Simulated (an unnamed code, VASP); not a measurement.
**C (undercooled, nearly rigid carbon at 4800 K) in two plane-wave programs**

Aim: how closely do two programs agree when they are given the same cell, functional and k mesh? Of the first pair: The structure shown is the start of the unnamed-code relaxation below; VASP solves that cell, so the two are compared at the walk's first step.

Main program and level: unnamed code; plane waves, with VASP 6.6.1 beside it; PBE.

### Step 1. Starting point

The cell holds 160 atoms: 160 C. Cell: a = 11.551 Å, b = 11.744 Å, c = 11.616 Å, α = 91.2°, β = 90.6°, γ = 91.3°. As first built, before any earlier steps moved the atoms or strained the cell (in the runner's words): 160 atoms (160 C) placed at random at 1.8 g/cm^3, melted at 5500 K for 10 ps at fixed volume with the LCBOP (Los and Fasolino, Phys. Rev. B 68, 024107 (2003)). Snapshot at the end of a hold of 5 ps at 4800 K and fixed volume.

### Step 2. The unnamed code: relaxation, PBE

The unnamed code runs on its default PAW (the set named soft_2) files.

The two programs are compared at the cell with which this relaxation starts, whose forces are those of its first step.

File input.yaml:

```yaml
crystal:
  lattice:
    - [11.5506, -0.12994, -0.05873]
    - [-0.13124, 11.74273, -0.12352]
    - [-0.05932, -0.12352, 11.61486]
  atoms:
    - { symbol: C, position: [0.6393, 0.89676, 0.49391] }
    - { symbol: C, position: [0.8692, 0.64583, 0.77905] }
    - { symbol: C, position: [0.39542, 0.31043, 0.05777] }
    - { symbol: C, position: [0.18866, 0.27131, 0.3392] }
    - { symbol: C, position: [0.9721, 0.75899, 0.19962] }
    - { symbol: C, position: [0.78276, 0.02394, 0.55768] }
    - { symbol: C, position: [0.90131, 0.13693, 0.27394] }
    - { symbol: C, position: [0.49136, 0.42977, 0.69078] }
    - { symbol: C, position: [0.79657, 0.16356, 0.84952] }
    - { symbol: C, position: [0.02348, 0.30734, 0.22886] }
    - { symbol: C, position: [0.83926, 0.76547, 0.8136] }
    - { symbol: C, position: [0.81878, 0.93125, 0.28457] }
    - { symbol: C, position: [0.02053, 0.2481, 0.86436] }
    - { symbol: C, position: [0.20517, 0.03051, 0.46835] }
    - { symbol: C, position: [0.16759, 0.55495, 0.19744] }
    - { symbol: C, position: [0.58423, 0.13806, 0.17175] }
    - { symbol: C, position: [0.24504, 0.56825, 0.9674] }
    - { symbol: C, position: [0.24538, 0.30106, 0.88968] }
    - { symbol: C, position: [0.31354, 0.11519, 0.05251] }
    - { symbol: C, position: [0.31724, 0.97314, 0.85291] }
    - { symbol: C, position: [0.14786, 0.59016, 0.50293] }
    - { symbol: C, position: [0.08027, 0.32731, 0.34176] }
    - { symbol: C, position: [0.92714, 0.57109, 0.50777] }
    - { symbol: C, position: [0.08878, 0.7884, 0.38336] }
    - { symbol: C, position: [0.84743, 0.83423, 0.05601] }
    - { symbol: C, position: [0.98944, 0.36597, 0.85396] }
    - { symbol: C, position: [0.25958, 0.29671, 0.44356] }
    - { symbol: C, position: [0.53045, 0.90375, 0.97067] }
    - { symbol: C, position: [0.8027, 0.23037, 0.64838] }
    - { symbol: C, position: [0.42743, 0.93915, 0.04532] }
[... 124 atom lines left out ...]
    - { symbol: C, position: [0.50896, 0.4688, 0.99962] }
    - { symbol: C, position: [0.28893, 0.86638, 0.34375] }
    - { symbol: C, position: [0.15056, 0.23044, 0.85169] }
    - { symbol: C, position: [0.73653, 0.78237, 0.88427] }
    - { symbol: C, position: [0.48139, 0.73159, 0.69936] }
    - { symbol: C, position: [0.67669, 0.56834, 0.73715] }
kpoints:
  mp_grid: { grid: [1, 1, 1] }
hamiltonian:
  xc: pbe
scf:
  occupations: { method: fermi_dirac, width: 0.05 }
output:
  forces: true
  eigenvalues: true
  stress: true
relax:
  f_tol: 0.05
  max_steps: 70
```

The run is started by

```bash
$ dft run input.yaml --threads 4 --pin off --max-ram 8192MiB --backend cpu --events-out ev --progress --plain --runs-dir out
```

Numbers of over 12 decimals in the logs are rounded to 6 here.

The program printed:

```text
Warning: output.stress: scf.convergence.dr2_threshold = 1e-7 eV (the SCF's general default) is looser than the 1.08e-8 eV advised for a printed stress (1e-10 eV for each atom of the cell: 160, of which 108 are counted). What an SCF threshold leaves in a stress goes as its square root, and in the free energy as the threshold itself, and one threshold admits the most on a small cell: [figures from the program's tests c [...]
Engine: dft, x86_64-unknown-linux-gnu
Pseudopotentials: kind: paw
Pseudopotential: C, paw, valence charge 4, recommended cutoff 420 eV (normal), C.paw
Functional definition: PBE
  parameter kappa = 0.804
  parameter beta = 0.066725
  exchange = pbe_x(kappa = kappa, mu = beta*pi^2/3)
  correlation = pbe_c(beta = beta)
Crystal: 160 atoms, lattice volume = 1574.971 Å³
Basis set: ecut = 420 eV, 30793 PW (Γ), exchange–correlation on 160×160×160 points (8 copies of the dense FFT grid, shifted against one another)
Bands: 480, of which v1, the nominal top of the filled ones, is band 320 counted from 1 (319 counted from 0)
Symmetry: 1 space group operations
Space group: P1 (ITA 1), of the structure as read, at distance tolerance 1.2e-4 Å
k-points: 1
Non-local potential: C, projectors of the file, l = 0: 2, l = 1: 2, l = 2: 1
PAW form: soft (Blöchl's): semilocal exchange-correlation on the pseudo side does not see the compensation charge
PAW one-centre angular grid: C, 110 points (default); XC on 64 Gauss nodes
Initial density: superposition of atomic densities (neutral atoms: chi_scale 0, normalization atom), corrected by the library's trained network
Initial wavefunctions: pseudopotential atomic-orbital guess
Functional: x = pbe(κ = 0.804, μ = 0.219515), c = pbe(β = 0.066725)
SCF iter   1: F=—  HF=-40015.879023 eV  |F-HF|=—  |Δ(HF+E_count)|=         —  Δρ=1.50e-2  dr2=7.32e0  ethr=1.77e-3  ⟨swp⟩=6.0  Hψ=2126  notcnv=0  defer=104
preconditioner: auto → LDOS  [insulator: Δε(μ)=0.254 eV  Ē_g=14.069 eV  σ=0.050 eV  W_gap=0.85  n_scr=348 (ndim 8)  ℏωp=23.7 eV  f_vac=0.122  D(μ)=5.92/eV (n_scr^D=18)  ε∞_Penn≈3.8  β→1.0]
SCF iter   2: F=—  HF=-40016.687510 eV  |F-HF|=—  |Δ(HF+E_count)|=   8.08e-1  Δρ=1.84e-2  dr2=1.85e1  ethr=1.14e-3  ⟨swp⟩=2.0  Hψ=780  notcnv=0  defer=136  recentre
SCF iter   3: F=—  HF=-40014.944398 eV  |F-HF|=—  |Δ(HF+E_count)|=    1.74e0  Δρ=6.21e-3  dr2=1.44e0  ethr=1.14e-3  ⟨swp⟩=2.0  Hψ=585  notcnv=0  defer=136
SCF iter   4: F=—  HF=-40014.804023 eV  |F-HF|=—  |Δ(HF+E_count)|=   1.40e-1  Δρ=1.19e-3  dr2=4.18e-2  ethr=2.26e-4  ⟨swp⟩=2.0  Hψ=565  notcnv=0  defer=136
SCF iter   5: F=—  HF=-40014.800489 eV  |F-HF|=—  |Δ(HF+E_count)|=   3.53e-3  Δρ=6.03e-4  dr2=1.00e-2  ethr=6.53e-6  ⟨swp⟩=2.0  Hψ=602  notcnv=0  defer=136
SCF iter   6: F=—  HF=-40014.799698 eV  |F-HF|=—  |Δ(HF+E_count)|=   7.91e-4  Δρ=3.19e-4  dr2=2.59e-3  ethr=1.56e-6  ⟨swp⟩=2.0  Hψ=600  notcnv=0  defer=136
SCF iter   7: F=—  HF=-40014.799586 eV  |F-HF|=—  |Δ(HF+E_count)|=   1.13e-4  Δρ=1.62e-4  dr2=6.56e-4  ethr=4.04e-7  ⟨swp⟩=2.0  Hψ=432  notcnv=0  defer=136
SCF iter   8: F=—  HF=-40014.799554 eV  |F-HF|=—  |Δ(HF+E_count)|=   3.20e-5  Δρ=7.58e-5  dr2=1.24e-4  ethr=1.03e-7  ⟨swp⟩=3.0  Hψ=670  notcnv=0  defer=136
SCF iter   9: F=-40014.799521 eV  HF=-40014.799550 eV  |F-HF|=2.97e-5  |Δ(HF+E_count)|=   3.39e-6  Δρ=4.05e-5  dr2=4.00e-5  ethr=9.77e-9  ⟨swp⟩=19.0  Hψ=3034  notcnv=0
SCF 1 converged in 9 iterations: F = -40014.799521 eV  dr2 = 4.00e-5
  greatest PAW one-centre occupation: 0.712 electrons in one spin orbital (limit 2), on the C atom at site 94 (counted from 0), in its partial waves of l = 0
relax step   1: F+E_penalty+E_count = -40014.79952068 eV  Δ(F+E_penalty+E_count) = +0.000e0 eV  max|allowed force component| = 4.837e-1 eV/Å  Δτ_max = 0.0000 Å  (9 SCF iters, dr2 threshold 6.25e-5 eV, accepted)
Initial density: handed on by an earlier stage of this run
Initial wavefunctions: those handed on with the density
iter 1 solved again at ethr=2.07e-5 eV; its pass at ethr=3.10e-3 eV (dr2=1.33e-1 eV) is discarded
[...]
- { symbol: C, position: [0.456845, 0.596420, 0.230611] }
    - { symbol: C, position: [0.195118, 0.124699, 0.543597] }
    - { symbol: C, position: [0.376118, 0.739444, 0.090429] }
    - { symbol: C, position: [0.485711, 0.395539, 0.093518] }
    - { symbol: C, position: [0.723082, 0.865240, 0.233060] }
    - { symbol: C, position: [0.032511, 0.634420, 0.504684] }
    - { symbol: C, position: [0.028125, 0.835701, 0.591389] }
    - { symbol: C, position: [0.102831, 0.350574, 0.139870] }
    - { symbol: C, position: [0.148822, 0.465365, 0.125303] }
    - { symbol: C, position: [0.755113, 0.742313, 0.215669] }
    - { symbol: C, position: [0.810543, 0.755196, 0.556250] }
    - { symbol: C, position: [0.542731, 0.411119, 0.210547] }
    - { symbol: C, position: [0.184355, 0.806023, 0.312716] }
    - { symbol: C, position: [0.860669, 0.760060, 0.144244] }
    - { symbol: C, position: [0.051652, 0.415095, 0.428035] }
    - { symbol: C, position: [0.047901, 0.035340, 0.647488] }
    - { symbol: C, position: [0.391154, 0.875777, 0.278358] }
    - { symbol: C, position: [0.254325, 0.405484, 0.489788] }
    - { symbol: C, position: [0.068581, 0.749363, 0.133483] }
    - { symbol: C, position: [0.637457, 0.885643, 0.042767] }
    - { symbol: C, position: [0.268127, 0.821147, 0.105115] }
    - { symbol: C, position: [0.636201, 0.598872, 0.853923] }
    - { symbol: C, position: [0.222005, 0.899556, 0.017046] }
    - { symbol: C, position: [0.512187, 0.771189, 0.912822] }
[...]
- { symbol: C, position: [0.559101, 0.524107, 0.914476] }
    - { symbol: C, position: [0.319198, 0.990295, 0.988295] }
    - { symbol: C, position: [0.508075, 0.469465, 0.999071] }
    - { symbol: C, position: [0.288436, 0.866434, 0.344140] }
    - { symbol: C, position: [0.150574, 0.230892, 0.851397] }
    - { symbol: C, position: [0.734844, 0.782363, 0.884432] }
    - { symbol: C, position: [0.478771, 0.732037, 0.699103] }
    - { symbol: C, position: [0.676240, 0.568063, 0.737511] }
```

It took 49 s on 4 threads of Intel Xeon 6975P-C (Granite Rapids), shared host; peak memory 2.3 GiB.

The column dr2 measures how far the density is from self-consistency, as an energy; F and HF (Harris–Foulkes) agree once it is small.

### Step 3. VASP: single point, PBE, start cell, pair 1

The same cell, functional, mesh and smearing now go to VASP, with its own data sets.

Lines of VASP's logs that name or quote its potential files are left out.

File INCAR:

```
SYSTEM = C
PREC = Accurate
ENCUT = 520
EDIFF = 1E-06
NELM = 120
ISMEAR = -1
SIGMA = 0.05
LREAL = Auto
ALGO = Normal
GGA = PE
NBANDS = 432
LORBIT = 11
LWAVE = .FALSE.
LCHARG = .FALSE.
ISIF = 2
LASPH = .TRUE.
GGA_COMPAT = .FALSE.
EFERMI = MIDGAP
```

File POSCAR:

```
C
1.0
   11.5506000000     -0.1299400000     -0.0587300000
   -0.1312400000     11.7427300000     -0.1235200000
   -0.0593200000     -0.1235200000     11.6148600000
C
160
Direct
    0.6392991929      0.8967572695      0.4939115495
    0.8691991232      0.6458269590      0.7790468943
    0.3954225641      0.3104317920      0.0577680404
    0.1886593032      0.2713093727      0.3392027192
    0.9721010805      0.7589863428      0.1996185481
    0.7827578603      0.0239378484      0.5576759575
    0.9013056381      0.1369317385      0.2739376530
    0.4913580446      0.4297699534      0.6907825529
    0.7965698123      0.1635598627      0.8495225478
    0.0234802691      0.3073407495      0.2288569751
    0.8392571338      0.7654735181      0.8135992048
    0.8187798113      0.9312521078      0.2845678035
    0.0205300343      0.2480968005      0.8643626049
    0.2051657130      0.0305133313      0.4683498888
    0.1675881715      0.5549530380      0.1974358927
    0.5842300475      0.1380624056      0.1717511274
    0.2450403813      0.5682523089      0.9673970885
    0.2453800675      0.3010609840      0.8896791028
    0.3135363068      0.1151884979      0.0525139408
    0.3172397112      0.9731360257      0.8529102589
    0.1478613246      0.5901638904      0.5029316702
    0.0802668236      0.3273126938      0.3417642343
    0.9271441538      0.5710931804      0.5077713038
    0.0887842099      0.7884018037      0.3833621488
    0.8474284130      0.8342295900      0.0560070039
    0.9894365936      0.3659667217      0.8539589647
    0.2595841442      0.2967128581      0.4435606929
    0.5304476464      0.9037526541      0.9706690152
    0.8027025117      0.2303715223      0.6483761499
    0.4274273207      0.9391460122      0.0453217793
[... 124 atom lines left out ...]
    0.5089625381      0.4688013041      0.9996158117
    0.2889283024      0.8663831231      0.3437479576
    0.1505605856      0.2304374775      0.8516939559
    0.7365273589      0.7823674418      0.8842718964
    0.4813861996      0.7315876241      0.6993573332
    0.6766936050      0.5683416773      0.7371542816
```

File KPOINTS:

```
Automatic mesh
0
Gamma
1 1 1
0 0 0
```

Potentials, in the order of the species: C (PBE family, release 64).

The run is started by

```bash
$ export OMP_NUM_THREADS=3
$ mpirun -np 1 vasp_gam
```

The program printed:

```text
[banner, memory and clock lines left out]
running    1 mpi-ranks, on    1 nodes
[...]
Offloading initialized ...    1 GPUs detected
[...]
LDA part: xc-table for (Slater+PW92), standard interpolation
 POSCAR, INCAR and KPOINTS ok, starting setup
[...]
entering main loop
       N       E                     dE             d eps       ncg     rms          rms(c)
DAV:   1     0.461160948566E+04    0.46116E+04   -0.36616E+05   864   0.145E+03
DAV:   2    -0.960349537392E+03   -0.55720E+04   -0.52510E+04  1112   0.336E+02
DAV:   3    -0.140890482105E+04   -0.44856E+03   -0.43618E+03  1024   0.955E+01
DAV:   4    -0.142368652207E+04   -0.14782E+02   -0.14648E+02  1080   0.182E+01
[...]
DAV:  20    -0.134035961383E+04    0.26325E-05   -0.67439E-06   944   0.464E-03    0.454E-03
DAV:  21    -0.134035961262E+04    0.12047E-05   -0.18093E-06   664   0.255E-03    0.248E-03
DAV:  22    -0.134035961240E+04    0.21756E-06   -0.75375E-07   624   0.159E-03
   1 F= -.13403596E+04 E0= -.13402878E+04  d E =-.143646E+00
```

Parts of OUTCAR (step 3):

```text
  FREE ENERGIE OF THE ION-ELECTRON SYSTEM (eV)
  ---------------------------------------------------
  free  energy   TOTEN  =     -1340.3596124050 eV

  energy  without entropy=    -1340.2159665154  energy(sigma->0) =    -1340.28778946
```

The run ends at a pressure of -1.99 GPa, with forces up to 0.46 eV/Å.

### Step 4. Differences

Known differences besides the potentials themselves: the cutoff is 420 eV in the unnamed code and 520 eV in VASP (PREC = Accurate, projectors in real space). Total energies have different zeros and are not compared.

Forces on 8 of the 160 atoms, those with the largest forces and the largest differences (eV/Å; atoms numbered as in POSCAR):

| atom | unnamed code x, y, z | VASP x, y, z |
| --- | --- | --- |
| C32 | 0.354, 0.110, 0.269 | 0.319, 0.110, 0.254 |
| C39 | -0.398, -0.036, -0.192 | -0.330, -0.054, -0.185 |
| C47 | 0.484, -0.031, 0.074 | 0.458, -0.036, 0.068 |
| C71 | -0.313, 0.227, -0.039 | -0.286, 0.246, -0.022 |
| C127 | -0.453, 0.086, 0.047 | -0.433, 0.074, 0.032 |
| C144 | 0.452, -0.083, 0.091 | 0.385, -0.090, 0.054 |
| C150 | -0.163, -0.011, -0.322 | -0.140, -0.013, -0.298 |
| C153 | -0.298, -0.010, -0.018 | -0.234, 0.022, -0.039 |

The forces differ by 17 meV/Å r.m.s., which is 17.1 % of the r.m.s. force of 0.101 eV/Å (both taken over all components).

### Step 5. The unnamed code: relaxation, PBE

This run makes the geometry at which the two programs are then compared.

The structure compared here is the end of the unnamed-code relaxation.

This is the run of step 2 again, met here at its other cell.

### Step 6. VASP: single point, PBE, relaxed atoms in a fixed cell, pair 2

The same cell, functional, mesh and smearing now go to VASP, with its own data sets.

Edit INCAR of step 3 so:

```diff
@@ -2,3 +2,3 @@
 PREC = Accurate
-ENCUT = 520
+ENCUT = 600
 EDIFF = 1E-06
```

File POSCAR:

```
C
1.0
   11.5506000000     -0.1299400000     -0.0587300000
   -0.1312400000     11.7427300000     -0.1235200000
   -0.0593200000     -0.1235200000     11.6148600000
C
160
Direct
    0.6397100000      0.8968200000      0.4938000000
    0.8681000000      0.6456300000      0.7800500000
    0.3964700000      0.3105800000      0.0570800000
    0.1889000000      0.2716300000      0.3400000000
    0.9731800000      0.7593200000      0.1984500000
    0.7831500000      0.0235700000      0.5571900000
    0.9034900000      0.1364000000      0.2729400000
    0.4917100000      0.4291900000      0.6911100000
    0.7972800000      0.1636200000      0.8492100000
    0.0258800000      0.3062600000      0.2279200000
    0.8373100000      0.7654100000      0.8139200000
    0.8204200000      0.9313100000      0.2837200000
    0.0210000000      0.2482700000      0.8637000000
    0.2053000000      0.0304500000      0.4687600000
    0.1689700000      0.5546200000      0.1968400000
    0.5839900000      0.1378600000      0.1723600000
    0.2450500000      0.5684700000      0.9665100000
    0.2452200000      0.3012000000      0.8893500000
    0.3162000000      0.1152000000      0.0532500000
    0.3168100000      0.9734400000      0.8524800000
    0.1454200000      0.5898000000      0.5039300000
    0.0808500000      0.3269200000      0.3415300000
    0.9265000000      0.5709200000      0.5076400000
    0.0889500000      0.7889600000      0.3829900000
    0.8467100000      0.8341500000      0.0554600000
    0.9901100000      0.3663100000      0.8533200000
    0.2580000000      0.2969100000      0.4450600000
    0.5305000000      0.9039200000      0.9717000000
    0.8027100000      0.2296900000      0.6474500000
    0.4270500000      0.9389000000      0.0457000000
[... 124 atom lines left out ...]
    0.5080700000      0.4694600000      0.9990700000
    0.2884400000      0.8664300000      0.3441400000
    0.1505700000      0.2308900000      0.8514000000
    0.7348400000      0.7823600000      0.8844300000
    0.4787700000      0.7320400000      0.6991000000
    0.6762400000      0.5680600000      0.7375100000
```

KPOINTS is that of step 3.

The program printed:

```text
[... set-up lines as in an earlier step ...]
 entering main loop
       N       E                     dE             d eps       ncg     rms          rms(c)
DAV:   1     0.498249063849E+04    0.49825E+04   -0.39668E+05   864   0.163E+03
DAV:   2    -0.914785221519E+03   -0.58973E+04   -0.55439E+04  1104   0.353E+02
DAV:   3    -0.140873834376E+04   -0.49395E+03   -0.47912E+03  1040   0.101E+02
DAV:   4    -0.142495879841E+04   -0.16220E+02   -0.16074E+02  1056   0.193E+01
[...]
DAV:  20    -0.134072499116E+04    0.34011E-05   -0.73962E-06   928   0.513E-03    0.456E-03
DAV:  21    -0.134072498981E+04    0.13579E-05   -0.24179E-06   712   0.289E-03    0.250E-03
DAV:  22    -0.134072498957E+04    0.23513E-06   -0.78976E-07   624   0.170E-03
   1 F= -.13407250E+04 E0= -.13406543E+04  d E =-.141372E+00
```

Hardware: 1 × NVIDIA H100 80GB HBM3 (shared with other runs) with 1 MPI rank × 3 threads of AMD EPYC 7R13 (Zen 3), shared host.

Parts of OUTCAR (step 6):

```text
  FREE ENERGIE OF THE ION-ELECTRON SYSTEM (eV)
  ---------------------------------------------------
  free  energy   TOTEN  =     -1340.7249895716 eV

  energy  without entropy=    -1340.5836175306  energy(sigma->0) =    -1340.65430355
```

The run ends at a pressure of -1.54 GPa, with forces up to 0.095 eV/Å.

### Step 7. Comparison

What differs besides the data sets and the points named for the pairs above, as far as they apply: the cutoff is 420 eV in the unnamed code and 600 eV in VASP (PREC = Accurate, projectors in real space). Total energies have different zeros and are not compared.

Both answers:

```csv
quantity,unnamed code,VASP,difference
pressure (GPa),-1.52,-1.54,+0.02
gap on the k mesh (eV),0.111,0.111,0.000
```

Forces on 7 of the 160 atoms, those with the largest forces and the largest differences (eV/Å; atoms numbered as in POSCAR):

```csv
atom,"unnamed code x, y, z","VASP x, y, z"
C32,"-0.020, 0.038, 0.029","-0.051, 0.039, 0.015"
C39,"0.009, 0.003, 0.011","0.079, -0.023, 0.019"
C95,"0.022, -0.001, 0.004","0.027, 0.001, -0.058"
C144,"-0.021, 0.008, -0.005","-0.085, -0.004, -0.043"
C148,"-0.011, -0.032, -0.010","-0.032, -0.077, 0.012"
C153,"-0.018, 0.002, -0.014","0.046, 0.030, -0.034"
C155,"0.021, -0.005, 0.014","0.020, -0.031, 0.059"
```

The forces differ by 17 meV/Å r.m.s., which is 83.4 % of the r.m.s. force of 0.021 eV/Å (both taken over all components). A gap on the mesh is an upper bound, since the band edges may lie between its points.

### Step 8. What came out

* r.m.s. force difference (single point, PBE, start cell, pair 1): 17 meV/Å
* r.m.s. force difference (single point, PBE, relaxed atoms in a fixed cell, pair 2): 17 meV/Å

In words: The r.m.s. force difference is 17 meV/Å (single point, PBE, relaxed atoms in a fixed cell, pair 2), beyond the 12 meV/Å picked in this series as the mark of a large difference. What causes the difference of the single point, PBE, start cell, pair 1 pair stays open here. What causes the difference of the single point, PBE, relaxed atoms in a fixed cell, pair 2 pair stays open here. Such differences can come from data sets, numerical settings and the points named under the comparisons, not from the functional's error against experiment.

[Lines on the potential files, build, host, timing and source positions are cut from VASP's logs without a mark.]

[Logs are printed without paths, hosts, clocks, repeated set-up lines and the standing remarks that a program may print on its own settings, such as how far it seeks lower states.]

[Hosts, paths, dates, database ids (printed as entryN), source tags and the programs' standing remarks are cut or masked in the printed files.]

[VASP runs that did not converge can be left out without a line of their own.]
